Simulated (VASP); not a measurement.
# AlN (F-43m) in VASP: further runs, part 2 of 2

VASP 6.6.1.

**4. Rpa energy, PBE**

File POSCAR:

```
AlN
1.0
    0.0000000000      2.1839935596      2.1839935596
    2.1839935596      0.0000000000      2.1839935596
    2.1839935596      2.1839935596      0.0000000000
Al N
1 1
Direct
    0.0000000000      0.0000000000      0.0000000000
    0.2500000000      0.2500000000      0.2500000000
```

File INCAR.step1:

```
ISMEAR = 0
SIGMA = 0.05
EDIFF = 1E-8
PREC = Accurate
LASPH = True
LREAL = False
LCHARG = False
ENCUT = 450
GGA = PE
LWAVE = True
ALGO = Normal
```

File INCAR.step2:

```
ISMEAR = 0
SIGMA = 0.05
EDIFF = 1E-8
PREC = Accurate
LASPH = True
LREAL = False
LCHARG = False
ENCUT = 450
GGA = PE
ALGO = Eigenval
NELM = 1
LWAVE = False
PRECFOCK = Fast
LHFCALC = True
AEXX = 1.0
ALDAC = 0.0
AGGAC = 0.0
HFRCUT = -1
```

File INCAR.step3:

```
ISMEAR = 0
SIGMA = 0.05
EDIFF = 1E-8
PREC = Accurate
LASPH = True
LREAL = False
LCHARG = False
ENCUT = 450
GGA = PE
ALGO = Exact
NELM = 1
NBANDS = 459
LWAVE = True
LOPTICS = True
```

File INCAR.step4:

```
ISMEAR = 0
SIGMA = 0.05
EDIFF = 1E-8
PREC = Accurate
LASPH = True
LREAL = False
LCHARG = False
ENCUT = 450
GGA = PE
ALGO = ACFDT
NOMEGA = 12
NBANDS = 460
LWAVE = False
PRECFOCK = Fast
LMAXFOCKAE = -1
```

File KPOINTS:

```
k-points
0
Gamma
  3 3 3
```

Potentials or basis: VASP PAW PBE potentials, release 64 (Al_GW, N_GW).

Command:

```
> cat potpaw_PBE.64/Al_GW/POTCAR potpaw_PBE.64/N_GW/POTCAR > POTCAR
> cp INCAR.step1 INCAR
> mpirun -np 4 vasp_std > vasp.out
> cp INCAR.step2 INCAR
> mpirun -np 4 vasp_std > vasp.out
> cp INCAR.step3 INCAR
> mpirun -np 4 vasp_std > vasp.out
> cp INCAR.step4 INCAR
> mpirun -np 4 vasp_std > vasp.out
```

OUTCAR:

```text
ISMEAR = 0
   EDIFF = 1E-8
   PREC = Accurate
   LASPH = True
   LREAL = False
   ENCUT = 450
   GGA = PE

   NOMEGA = 12
   PRECFOCK = Fast

 ion  position               nearest neighbor table
   1  0.000  0.000  0.000-   2 1.89   2 1.89   2 1.89   2 1.89
   2  0.250  0.250  0.250-   1 1.89   1 1.89   1 1.89   1 1.89

  LATTYP: Found a face centered cubic cell.
 ALAT       =     4.3679871192

  Lattice vectors:

 A1 = (   0.0000000000,   2.1839935596,   2.1839935596)
 A2 = (   2.1839935596,   0.0000000000,   2.1839935596)
 A3 = (   2.1839935596,   2.1839935596,   0.0000000000)

Analysis of symmetry for initial positions (statically):
=====================================================================
 Subroutine PRICEL returns:
 Original cell was already a primitive cell.

 Routine SETGRP: Setting up the symmetry group for a
 face centered cubic supercell.

 Subroutine GETGRP returns: Found 24 space group operations
 (whereof 24 operations were pure point group operations)
 out of a pool of 48 trial point group operations.

The static configuration has the point symmetry T_d .

Analysis of symmetry for dynamics (positions and initial velocities):
=====================================================================
 Subroutine PRICEL returns:
 Original cell was already a primitive cell.

 Routine SETGRP: Setting up the symmetry group for a
 face centered cubic supercell.

 Subroutine GETGRP returns: Found 24 space group operations
 (whereof 24 operations were pure point group operations)
 out of a pool of 48 trial point group operations.

The dynamic configuration has the point symmetry T_d .

 Subroutine INISYM returns: Found 24 space group operations
 (whereof 24 operations are pure point group operations),
 and found     1 'primitive' translations

----------------------------------------------------------------------------------------

                                     Primitive cell

  volume of cell :      20.8345

  direct lattice vectors                    reciprocal lattice vectors
     0.000000000  2.183993560  2.183993560    -0.228938404  0.228938404  0.228938404
     2.183993560  0.000000000  2.183993560     0.228938404 -0.228938404  0.228938404
     2.183993560  2.183993560  0.000000000     0.228938404  0.228938404 -0.228938404

  length of vectors
     3.088633312  3.088633312  3.088633312     0.396532948  0.396532948  0.396532948

  position of ions in fractional coordinates (direct lattice)
     0.000000000  0.000000000  0.000000000
     0.250000000  0.250000000  0.250000000

  ion indices of the primitive-cell ions
   primitive index   ion index
                 1           1
                 2           2

----------------------------------------------------------------------------------------

 KPOINTS: k-points

Automatic generation of k-mesh.
 Grid dimensions read from file:
 generate k-points for:    3    3    3

 Generating k-lattice:

  Cartesian coordinates                     Fractional coordinates (reciprocal lattice)
    -0.076312801  0.076312801  0.076312801     0.333333333  0.000000000  0.000000000
     0.076312801 -0.076312801  0.076312801     0.000000000  0.333333333  0.000000000
     0.076312801  0.076312801 -0.076312801     0.000000000  0.000000000  0.333333333

  Length of vectors
     0.132177649  0.132177649  0.132177649

  Shift w.r.t. Gamma in fractional coordinates (k-lattice)
     0.000000000  0.000000000  0.000000000

 Subroutine IBZKPT returns following result:
 ===========================================

 Found      4 irreducible k-points:

 Following reciprocal coordinates:
            Coordinates               Weight
  0.000000  0.000000  0.000000      1.000000
  0.333333  0.000000  0.000000      8.000000
  0.333333  0.333333  0.000000      6.000000
 -0.333333  0.333333  0.000000     12.000000
   k-points           NKPTS =      4   k-points in BZ     NKDIM =     27   number of bands    NBANDS=    460
   number of dos      NEDOS =    301   number of ions     NIONS =      2
   total plane-waves  NPLWV =  13824
   dimension x,y,z NGX =    24 NGY =   24 NGZ =   24
   dimension x,y,z NGXF=    48 NGYF=   48 NGZF=   48
   ions per type =               1   1
   NGX,Y,Z   is equivalent  to a cutoff of  12.92, 12.92, 12.92 a.u.
   NGXF,Y,Z  is equivalent  to a cutoff of  25.84, 25.84, 25.84 a.u.
 SYSTEM =  unknown system
   PREC   = accura    normal or accurate (medium, high low for compatibility)
   ISTART =      1    job   : 0-new  1-cont  2-samecut
   ICHARG =      0    charge: 1-file 2-atom 10-const
   ISPIN  =      1    spin polarized calculation?
   LNONCOLLINEAR =      F non collinear calculations
   LSORBIT =      F    spin-orbit coupling
   LASPH  =      T    aspherical Exc in radial PAW
   ENCUT  =  450.0 eV  33.07 Ry    5.75 a.u.   5.34  5.34  5.34*2*pi/ulx,y,z
   NELM   =     60;   NELMIN=  2; NELMDL=  0     # of ELM steps
   EDIFF  = 0.1E-07   stopping-criterion for ELM
   LREAL  =      F    real-space projection
   EDIFFG = 0.1E-06   stopping-criterion for IOM
   NSW    =      0    number of steps for IOM
   IBRION =     -1    ionic relax: 0-MD 1-quasi-New 2-CG
   NFREE  =      0    steps in history (QN), initial steepest desc. (CG)
   ISIF   =      0    stress and relaxation
   ISYM   =      3    0-nonsym 1-usesym 2-fastsym
   POTIM  = 0.5000    time-step for ionic-motion
   TEBEG  =    0.0;   TEEND  =   0.0 temperature during run

   SCALEE = 1.0000    scale energy and forces
   PSTRESS=    0.0 pullay stress
   NELECT =       8.0000    total number of electrons
   NUPDOWN=      -1.0000    fix difference up-down
   EMIN   =  10.00;   EMAX   =-10.00  energy-range for DOS
   EFERMI =   0.00;   METHOD = LEGACY
   ISMEAR =     0;   SIGMA  =   0.05  broadening in eV -4-tet -1-fermi 0-gaus
   EFERMI_NEDOS =   21; number of points for ismear=-14 and -15
   IALGO  =     38    algorithm
   IMIX   =      4    mixing-type and parameters
     AMIX     =   0.40;   BMIX     =  1.00
     AMIX_MAG =   1.60;   BMIX_MAG =  1.00
  volume/ion in A,a.u.               =      10.42        70.30
  Fermi-wavevector in a.u.,A,eV,Ry     =   1.189899  2.248583 19.263943  1.415860
  Thomas-Fermi vector in A             =   2.325996
   LORBIT       =      0    0 simple, 1 ext, 2 COOP (PROOUT), +10 PAW based schemes
   GGA     = PE    functional components
   LHFCALC =     T    Hartree Fock is set to
   PRECFOCK=fast      Normal, Fast or Accurate (Low or Medium for compatibility)
   ENCUT4O =  -1.0   cutoff for four orbital integrals eV
   NKREDX  =     1    reduce k-point grid by
   NKREDY  =     1    reduce k-point grid by
   NKREDZ  =     1    reduce k-point grid by
   AEXX    =    1.0000 exact exchange contribution
   HFSCREEN=    0.0000 screening length (either q_TF or 0.3 A-1)
   HFSCREENC=   0.0000 screening length for correlation (either q_TF or 0.3 A-1)
   ENCUTFOCK=  -1.0 apply spherical cutoff to Coloumb kernel
   IVDW    =     0    specifies the selected vdW correction
   LEPSILON=     F    determine dielectric tensor
   LRPA    =     F    only Hartree local field effects (RPA)

   CSHIFT  =0.1000    complex shift for real part using Kramers Kronig

   OMEGAMAX=  -1.0    maximum frequency

   LFXC                =     F    include DFT xc kernel in TD-HF and W

   LADDER              =     F    particle hole ladder diagrams for BSE/TD-HF and W (Nano-quanta)
   LRPAFORCE           =     F    calculate RPA forces

   LHARTREE            =     T    include Hartree terms (bubbles-RPA) in BSE/TD-HF

   IBSE                =     2    BSE modus: 0 exact, 1 time-evolution (store matrix), 10 time-evolution (implicit)

   KPOINT              =    -1   0   0   0    k-point index at which BSE equation is solved (and G at which response is eval.)

   LTRIPLET            =     F    triplet instead of singlet excitation (BSE only)

   ENCUTGW             = 300.0    cutoff for response function in eV
   ENCUTGWSOFT         = 240.0    soft cutoff for Coulomb kernel in GW response function in eV
   ENCUTLF             =  -1.0    cutoff for local field effects

   SCISSOR             =   0.0    scissor correction

   NOMEGA              =    12    number of frequencies

   NBANDSO             =    -1    number of bands for electron-hole treatment (occupied)

   NBANDSV             =    -1    number of bands for electron-hole treatment (virtual)
   NELMGW              =     1    number of iterations in solving QP/BSE equation
   NELMHF              =     1    number of iterations in the inner HF iteration

   ANTIRES             =     0    antiresonant part (0) no TDA (1) w=0 exact (2) accurate

   OMEGAMAX            = -30.0    maximum frequency

   CSHIFT              =  -0.1    complex shift used in evaluation of response functions

   LSPECTRAL           =     F    use spectral functions
   NKREDLFX            =     1    NKREDLFY  =   1   NKREDLFZ  =   1
 non-spin polarized calculation
 Gauss-broadening in eV      SIGMA  =   0.05
  energy-cutoff  :      450.00
  volume of cell :       20.83
 maximum number of plane-waves:       459
 NGX is ok and might be reduce to    24
  NGX = 14; NGY = 14; NGZ = 14
   NGX = 11   NGY = 11   NGZ = 11

   NOMEGA  =    12    number of frequencies

   OMEGAMAX=  18.20   maximum frequency

   CSHIFT  =  0.000   complex shift used in evaluation of response functions
 maximum number of plane-waves:       259

 HEAD OF MICROSCOPIC DIELECTRIC TENSOR (INDEPENDENT PARTICLE)
 -------------------------------------
 w=     0.000     0.890
         6.4908    0.0000      0.0000    0.0000      0.0000    0.0000
         0.0000    0.0000      6.4908    0.0000      0.0000    0.0000
         0.0000    0.0000      0.0000    0.0000      6.4908    0.0000

      cutoff energy     smooth cutoff   RPA   correlation   Hartree contr. to MP2
---------------------------------------------------------------------------------
            300.000           240.000      -12.5411691751      -19.8539735230
            285.714           228.571      -12.4756525773      -19.7789953159
            272.109           217.687      -12.4058851173      -19.6985346730
            259.151           207.321      -12.3297920586      -19.6102236508
            246.811           197.449      -12.2460059881      -19.5121490684
            235.058           188.046      -12.1589312091      -19.4091218129
            223.865           179.092      -12.0672957683      -19.2996758137
            213.204           170.564      -11.9684007832      -19.1805927653
  linear regression
  converged value                          -13.3986043458      -20.8645766390
```

It took 28 s on 4 MPI ranks of Intel Xeon Platinum 8488C (Sapphire Rapids), shared host; peak memory 0.15 GiB.

What came out:

```
RPA correlation energy          : -6.699 eV/atom
RPA total energy per cell       : -39.000 eV
RPA correlation energy per cell : -13.399 eV
```

Caveat: the k mesh is coarse (spacing up to 0.83 Å⁻¹), so the values aren't converged.
